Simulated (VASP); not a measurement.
Energy against volume of GdN (rock salt). Method: PBEsol GGA, VASP's PBE PAW potentials (set 64) (plane waves; VASP).

The 4f electrons are frozen in the core of the lanthanide potential, so 4f levels, which can set the real gap, and their magnetism are missing.

| V (Å³/atom) | E (eV/atom) |
|---|---|
| 14.040 | -8.53005 |
| 14.488 | -8.55404 |
| 14.936 | -8.56138 |
| 15.384 | -8.55457 |
| 15.832 | -8.53567 |

Q: Fit a third-order Birch-Murnaghan equation of state.

A: 
```yaml
volume_per_atom: 14.93 Å³/atom
bulk_modulus: 169 GPa
pressure_derivative_of_the_bulk_modulus: 4.34
lattice_constant_a: 4.925 Å
```

Measured: bulk modulus 192 GPa (computed value off by -12.2 %), as given by K Doll, Journal of Physics Condensed Matter (2008), arXiv:0801.3152; a 4.974 Å (computed value off by -1.0 %), as given by F. Natali et al., Progress in Materials Science (2013), arXiv:1208.2410. The calculation is for a static lattice, while the measured bulk modulus, a hold thermal and zero-point effects, which are part of the difference.

The compound is GdN in the rock salt structure. It was relaxed first.
